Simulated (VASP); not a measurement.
# BiClO (P4/nmm) in VASP: further runs

BiClO is run at these levels: PBEsol; tasks: single point, relaxation of cell and atoms.

Everything below comes from runs of VASP 6.6.1. Logs are shortened: lines on timing, memory, paths and dates and some standing lists are left out, and cuts for length are marked.

## 1. The cell of the first run

Symmetry: P4/nmm, No. 129, tetragonal system. Conventional cell: a = 3.879 Å, b = 3.879 Å, c = 7.364 Å, α = 90.00°, β = 90.00°, γ = 90.00°. Bi (site symmetry 4mm) has 4 O at 2.31 Å and 4 Cl at 3.04 Å within 3.1 Å. Cl (site symmetry 4mm) has 6 Bi at 3.04 to 3.84 Å and 4 O at 3.23 Å and 8 Cl at 3.52 to 3.88 Å within 4.0 Å. O (site symmetry -4m2) has 4 Bi at 2.31 Å and 4 O at 2.74 Å within 3.1 Å.

## 2. Single point, PBEsol

The input, INCAR:

```
SYSTEM = BiClO
  PREC = Accurate
  ENCUT = 520
  EDIFF = 1E-6
  ISMEAR = 0
  SIGMA = 0.02
  LREAL = .False.
  LASPH = .True.
  NELM = 60
  ALGO = Normal
  ISIF = 2
  LWAVE = .False.
  LCHARG = .False.
  GGA = PS
  NBANDS = 37
```

The input, KPOINTS:

```
regular mesh
0
Gamma
  6 6 4
  0 0 0
```

The input, POSCAR:

```
BiClO
1.0
    3.8792605955      0.0000000000      0.0000000000
    0.0000000000      3.8792605955      0.0000000000
    0.0000000000      0.0000000000      7.3639176875
Bi Cl O
2 2 2
Direct
    0.5000000000      0.0000000000      0.3286935157
    0.0000000000      0.5000000000      0.6713064843
    0.0000000000      0.5000000000      0.1495137735
    0.5000000000      0.0000000000      0.8504862265
    0.0000000000      0.0000000000      0.5000000000
    0.5000000000      0.5000000000      0.5000000000
```

Potentials or basis: VASP PAW PBE potentials, release 64 (Bi_d, Cl, O).

Launch:

```sh
> cat potpaw_PBE.64/Bi_d/POTCAR potpaw_PBE.64/Cl/POTCAR potpaw_PBE.64/O/POTCAR > POTCAR
> mpirun -np 1 vasp_std > vasp.out
```

OUTCAR:

```text
SYSTEM = BiClO
   PREC = Accurate
   ENCUT = 520
   EDIFF = 1E-6
   ISMEAR = 0
   LREAL = .False.
   LASPH = .True.
   NELM = 60
   ISIF = 2
   GGA = PS

 ion  position               nearest neighbor table
   1  0.500  0.000  0.329-   5 2.31   6 2.31   6 2.31   5 2.31   3 3.04   3 3.04   3 3.04   3 3.04
                             2 3.73   2 3.73   2 3.73   2 3.73
   2  0.000  0.500  0.671-   5 2.31   6 2.31   5 2.31   6 2.31   4 3.04   4 3.04   4 3.04   4 3.04
                             1 3.73   1 3.73   1 3.73   1 3.73
   3  0.000  0.500  0.150-   1 3.04   1 3.04   1 3.04   1 3.04
   4  0.500  0.000  0.850-   2 3.04   2 3.04   2 3.04   2 3.04
   5  0.000  0.000  0.500-   1 2.31   2 2.31   2 2.31   1 2.31
   6  0.500  0.500  0.500-   1 2.31   2 2.31   1 2.31   2 2.31

  LATTYP: Found a simple tetragonal cell.
 ALAT       =     3.8792605955
 C/A-ratio  =     1.8982786813

  Lattice vectors:

 A1 = (   3.8792605955,   0.0000000000,   0.0000000000)
 A2 = (   0.0000000000,   3.8792605955,   0.0000000000)
 A3 = (   0.0000000000,   0.0000000000,   7.3639176875)

Analysis of symmetry for initial positions (statically):
=====================================================================
 Subroutine PRICEL returns:
 Original cell was already a primitive cell.

 Routine SETGRP: Setting up the symmetry group for a
 simple tetragonal supercell.

 Subroutine GETGRP returns: Found 16 space group operations
 (whereof  8 operations were pure point group operations)
 out of a pool of 16 trial point group operations.

The static configuration has the point symmetry D_2d.
 The point group associated with its full space group is D_4h.

Analysis of symmetry for dynamics (positions and initial velocities):
=====================================================================
 Subroutine PRICEL returns:
 Original cell was already a primitive cell.

 Routine SETGRP: Setting up the symmetry group for a
 simple tetragonal supercell.

 Subroutine GETGRP returns: Found 16 space group operations
 (whereof  8 operations were pure point group operations)
 out of a pool of 16 trial point group operations.

The dynamic configuration has the point symmetry D_2d.
 The point group associated with its full space group is D_4h.

 Subroutine INISYM returns: Found 16 space group operations
 (whereof  8 operations are pure point group operations),
 and found     1 'primitive' translations

[... 105 lines left out ...]
   NSW    =      0    number of steps for IOM
   IBRION =     -1    ionic relax: 0-MD 1-quasi-New 2-CG
   NFREE  =      0    steps in history (QN), initial steepest desc. (CG)
   ISIF   =      2    stress and relaxation
   ISYM   =      2    0-nonsym 1-usesym 2-fastsym
   POTIM  = 0.5000    time-step for ionic-motion
   TEBEG  =    0.0;   TEEND  =   0.0 temperature during run
   PSTRESS=    0.0 pullay stress
   NELECT =      56.0000    total number of electrons
   NUPDOWN=      -1.0000    fix difference up-down
   EMIN   =  10.00;   EMAX   =-10.00  energy-range for DOS
   EFERMI =   0.00;   METHOD = LEGACY
   ISMEAR =     0;   SIGMA  =   0.02  broadening in eV -4-tet -1-fermi 0-gaus
   EFERMI_NEDOS =   21; number of points for ismear=-14 and -15
   IALGO  =     38    algorithm
   IMIX   =      4    mixing-type and parameters
     AMIX     =   0.40;   BMIX     =  1.00
     AMIX_MAG =   1.60;   BMIX_MAG =  1.00
  volume/ion in A,a.u.               =      18.47       124.64
  Fermi-wavevector in a.u.,A,eV,Ry     =   1.303973  2.464151 23.134602  1.700345
  Thomas-Fermi vector in A             =   2.434940
   LORBIT       =      0    0 simple, 1 ext, 2 COOP (PROOUT), +10 PAW based schemes
   GGA     = PS    functional components
   LHFCALC =     F    Hartree Fock is set to
   AEXX    =    0.0000 exact exchange contribution
   IVDW    =     0    specifies the selected vdW correction
   LEPSILON=     F    determine dielectric tensor
   LRPA    =     F    only Hartree local field effects (RPA)
 non-spin polarized calculation
 Gauss-broadening in eV      SIGMA  =   0.02
  energy-cutoff  :      520.00
  volume of cell :      110.82
 maximum number of plane-waves:      3024
 NGX is ok and might be reduce to    30
   NGX = 15   NGY = 15   NGZ = 27

 number of electron      55.9999991 magnetization

 Free energy of the ion-electron system (eV)
  ---------------------------------------------------
  ext. energy  EPLUGINS =         0.00000000
  ---------------------------------------------------
  free energy    TOTEN  =       -30.86845962 eV

  energy without entropy =      -30.86845962  energy(sigma->0) =      -30.86845962

 E-fermi :   4.8173     XC(G=0): -10.5527

 val. band max:        4.6668144726   @ k =   0.3333   0.0000   0.5000
 cond. band min:       7.2339803186   @ k =   0.0000   0.0000   0.5000
 fundamental gap:      2.5671658461
 Fermi energy:         4.8172910227

 k-point     1 :       0.0000    0.0000    0.0000
  band No.  band energies     occupation
      1     -17.1439      2.00000
      2     -16.9368      2.00000
      3     -16.9368      2.00000
      4     -16.9329      2.00000
      5     -16.9266      2.00000
      6     -16.8916      2.00000
[... 949 lines left out ...]
     36      14.8326      0.00000
     37      15.6437      0.00000

 [... further k-points ...]

------------------------ aborting loop because EDIFF is reached ----------------------------------------

  FORCE on cell =-STRESS in cart. coord.  units (eV):
  Direction    XX          YY          ZZ          XY          YZ          ZX
  --------------------------------------------------------------------------------------
  -------------------------------------------------------------------------------------
  Total        0.0669318      0.0669318      0.0742240      0.0000000     -0.0000000      0.0000000
  in kB        0.9676900      0.9676900      1.0731190      0.0000000     -0.0000000      0.0000000
  external PRESSURE =       1.0028330 kB  Pullay stress =       0.0000000 kB

 VOLUME and BASIS-vectors are now :
 -----------------------------------------------------------------------------
  energy-cutoff  :      520.00
  volume of cell :      110.82
      direct lattice vectors                 reciprocal lattice vectors
     3.879260595  0.000000000  0.000000000     0.257781084  0.000000000  0.000000000
     0.000000000  3.879260595  0.000000000     0.000000000  0.257781084  0.000000000
     0.000000000  0.000000000  7.363917687     0.000000000  0.000000000  0.135797281

 POSITION                                       TOTAL-FORCE (eV/Angst)
 -----------------------------------------------------------------------------------
      1.93963      0.00000      2.42047        -0.000000      0.000000     -0.054924
      0.00000      1.93963      4.94345         0.000000     -0.000000      0.054924
      0.00000      1.93963      1.10101        -0.000000     -0.000000     -0.002087
      1.93963      0.00000      6.26291         0.000000      0.000000      0.002087
      0.00000      0.00000      3.68196         0.000000     -0.000000      0.000000
      1.93963      1.93963      3.68196         0.000000      0.000000      0.000000
 -----------------------------------------------------------------------------------
    total drift:                                0.000000      0.000000     -0.000000

  FREE ENERGIE OF THE ION-ELECTRON SYSTEM (eV)
  ---------------------------------------------------
  free  energy   TOTEN  =       -30.8684596244 eV

  energy  without entropy=      -30.8684596244  energy(sigma->0) =      -30.86845962
```

stdout:

```text
POSCAR found type information on POSCAR BiClO
 POSCAR found :  3 types and       6 ions
 scaLAPACK will be used
 -----------------------------------------------------------------------------
|                                                                             |
|                                                                             |
|     You enforced a specific xc type in the INCAR file but a different       |
|     I HOPE YOU KNOW WHAT YOU ARE DOING!                                     |
|                                                                             |
 -----------------------------------------------------------------------------

 LDA part: xc-table for (Slater+PW92), standard interpolation
 POSCAR, INCAR and KPOINTS ok, starting setup
 FFT: planning ... GRIDC
 FFT: planning ... GRID_SOFT
 FFT: planning ... GRID
 WAVECAR not read
 entering main loop
```

Wall time 78 s (1 thread of Intel Xeon 6975P-C (Granite Rapids), shared host); peak memory 0.27 GiB.

What came out:

| Property | Result |
| --- | --- |
| Free energy | -30.8685 eV |
| Pressure | 0.1 GPa |
| Largest force | 0.055 eV/Å |
| Band gap on the k mesh | 2.57 eV (least direct gap 2.91 eV) |

Forces on the atoms (eV/Å):
```
Bi   0.000  0.000 -0.055
Bi   0.000  0.000  0.055
Cl   0.000  0.000 -0.002
Cl   0.000  0.000  0.002
O    0.000  0.000  0.000
O    0.000  0.000  0.000
```

Caveat: the PAW data sets were made with another functional, which shifts forces and pressure a little; spin-orbit coupling is left out, which moves the levels of the heavy elements. A k mesh can miss the band edges.

## 3. Relaxation of cell and atoms, PBEsol

The input, INCAR:

```
SYSTEM = BiClO
PREC     = Accurate       ! precision mode
ENCUT    = 600            ! plane-wave cutoff, eV
EDIFF    = 1E-6           ! SCF threshold, eV
ISMEAR   = 0              ! smearing method
SIGMA    = 0.02           ! smearing width, eV
LREAL    = .FALSE.        ! projectors in reciprocal space
LASPH    = .TRUE.         ! aspherical terms in the spheres
NELM     = 100            ! most SCF steps
ALGO     = Normal         ! electronic algorithm
ISIF     = 3              ! what is computed and relaxed
LWAVE    = .FALSE.        ! write WAVECAR
LCHARG   = .FALSE.        ! write CHGCAR
GGA      = PS             ! functional
IBRION   = 2              ! ionic algorithm
NSW      = 100            ! ionic steps
EDIFFG   = -0.005         ! ionic threshold
```

The input, KPOINTS:

```
Automatic mesh
0
G
  6 6 4
  0 0 0
```

The input, POSCAR:

```
BiClO
1.0
    3.8855100000      0.0000000000      0.0000000000
    0.0000000000      3.8855100000      0.0000000000
    0.0000000000      0.0000000000      7.3489000000
Bi Cl O
2 2 2
Direct
    0.5000000000      0.0000000000      0.3290400000
    0.0000000000      0.5000000000      0.6709600000
    0.0000000000      0.5000000000      0.1472000000
    0.5000000000      0.0000000000      0.8528000000
    0.0000000000      0.0000000000      0.5000000000
    0.5000000000      0.5000000000      0.5000000000
```

Potentials or basis: VASP PAW PBE potentials, release 64 (Bi_d, Cl, O).

Launch:

```sh
> cat potpaw_PBE.64/Bi_d/POTCAR potpaw_PBE.64/Cl/POTCAR potpaw_PBE.64/O/POTCAR > POTCAR
> mpirun -np 1 vasp_std > vasp.out
```

Run time: 6.3 min. Hardware: 1 thread of Intel Xeon 6975P-C (Granite Rapids), shared host; peak memory 0.32 GiB.

Results (log left out):

| Quantity | Value |
| --- | --- |
| Free energy | -30.8735 eV |
| Relaxed volume | 18.42 Å³/atom |
| Relaxed cell | a = 3.882 Å, b = 3.882 Å, c = 7.335 Å, α = 90.00°, β = 90.00°, γ = 90.00° |
| Space group after relaxing (to 0.1 Å) | P4/nmm (No. 129) |
| Energy gained by relaxing | 0.4 meV/atom |
| Ionic steps | 11 |
| Pressure after relaxing | 0.0 GPa |
| Largest force after relaxing | 0.003 eV/Å |
| Band gap on the k mesh | 2.57 eV (least direct gap 2.90 eV) |

Forces on the atoms (eV/Å):
```
Bi   0.000  0.000  0.001
Bi   0.000  0.000 -0.001
Cl   0.000  0.000  0.003
Cl   0.000  0.000 -0.003
O    0.000  0.000  0.000
O    0.000  0.000  0.000
```

The path:
```
step  energy change (eV)  largest force (eV/Å)  pressure (GPa)  volume (Å³)
   1              0.0000                0.1455           -0.13       110.95
   2             -0.0018                0.0392           -0.11       110.70
   3             -0.0019                0.0265           -0.11       110.62
   4             -0.0020                0.0126            0.16       110.36
   5             -0.0020                0.0180            0.09       110.47
   6             -0.0020                0.0193            0.04       110.49
   7             -0.0020                0.0187            0.03       110.48
   8             -0.0020                0.0182            0.03       110.48
   9             -0.0020                0.0175            0.03       110.47
  10             -0.0021                0.0132            0.03       110.50
  11             -0.0021                0.0032            0.00       110.54
```

Final structure:
```yaml
crystal:
  lattice:
    - [3.88210, 0.00000, 0.00000]
    - [0.00000, 3.88210, 0.00000]
    - [0.00000, 0.00000, 7.33490]
  atoms:
    - { symbol: Bi, position: [0.50000, 0.00000, 0.32780] }
    - { symbol: Bi, position: [0.00000, 0.50000, 0.67220] }
    - { symbol: Cl, position: [0.00000, 0.50000, 0.14846] }
    - { symbol: Cl, position: [0.50000, 0.00000, 0.85154] }
    - { symbol: O, position: [0.00000, 0.00000, 0.50000] }
    - { symbol: O, position: [0.50000, 0.50000, 0.50000] }
```

Levels at points of the mesh, in eV from the valence-band top:
```csv
k point,band 25,band 26,band 27,band 28,band 29,band 30,band 31,band 32
"(0.00, 0.00, 0.00)",-1.05,-1.05,-0.96,-0.75,3.10,3.79,5.36,5.36
"(0.50, 0.00, 0.00)",-0.89,-0.89,-0.04,-0.04,4.58,4.58,5.21,5.21
"(0.50, 0.50, 0.00)",-0.69,-0.69,-0.57,-0.57,4.13,4.13,5.84,5.84
"(0.00, 0.00, 0.50)",-0.80,-0.80,-0.37,-0.32,2.57,2.98,5.38,5.38
"(0.50, 0.00, 0.50)",-0.68,-0.68,-0.04,-0.04,4.37,4.37,5.30,5.30
"(0.50, 0.50, 0.50)",-1.42,-1.42,-0.57,-0.57,4.54,4.54,6.08,6.08
```

Caveat: the PAW data sets were made with another functional, which shifts forces and pressure a little; spin-orbit coupling is left out, which moves the levels of the heavy elements. A k mesh can miss the band edges.
